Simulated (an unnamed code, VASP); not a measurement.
## One calculation of BiO, two programs

```xyz
2
Lattice="2.0391 1.1773 3.1836 -2.0391 1.1773 3.1836 0.0000 -2.3546 3.1836" Properties=species:S:1:pos:R:3 pbc="T T T"
Bi    0.0000    0.0000    0.0695
O     0.0000    0.0000    2.5570
```

Change from the starting cell: volume scaled by 1.06.

Alike in both runs: task single point; functional PBEsol; k mesh 8 × 8 × 8; occupations fermi-dirac, width 0.05 eV; no spin polarisation.

|  | VASP | unnamed code |
| --- | --- | --- |
| version | VASP 6.6.1 | unnamed code |
| potentials or method | VASP PAW PBE potentials, release 64 (Bi_d, O) | unnamed-code PAW |
| plane-wave cutoff (eV) | 520 | 420 |
| valence electrons in the cell | 21 | 21 |

|  | VASP | unnamed code | unnamed code less VASP |
| --- | --- | --- | --- |
| gap on the k mesh at the Fermi level (eV) | none | none | - |
| pressure (GPa) | -6.7 | -6.7 | +0.02 |
| largest component of the traceless stress (GPa) | 0.39 | 0.41 | +0.016 |
| rms of the force components (eV/Å) | 0.033 | 0.033 | -0.0003 |

Atom by atom the forces differ by 0.000 eV/Å (rms over components). A gap of «none» marks a metal or a gap that the smearing closes.

Caveats: spin-orbit coupling is left out, which moves the levels of the heavy elements; an odd number of electrons without spin polarisation forces a metal; a magnetic or distorted state may lie lower; the PAW data sets were made with another functional, which shifts forces and pressure a little (VASP); the PAW data sets come from PBE, with cores solved anew for the run's functional, which leaves a small shift of forces and pressure (unnamed code).

Run times:

|  | VASP | unnamed code |
| --- | --- | --- |
| wall time | not given | 3.9 s |
| run on | 1 core | 1 thread |
| processor | Intel Xeon Platinum 8259CL (Skylake/Cascade Lake) | Intel Xeon at 2.3 GHz |
| launch command | `mpirun -np 1 vasp_std > vasp.out` | `dft run input.yaml --threads 1 --pin off --max-ram 3584MiB --backend cpu --events-out ev --progress --plain --runs-dir out` |

Each time is that of a single run on a host shared with other jobs, which can slow it. A time includes anything else that the run computed. The unnamed code was a development build. These times show the scale of the cost.
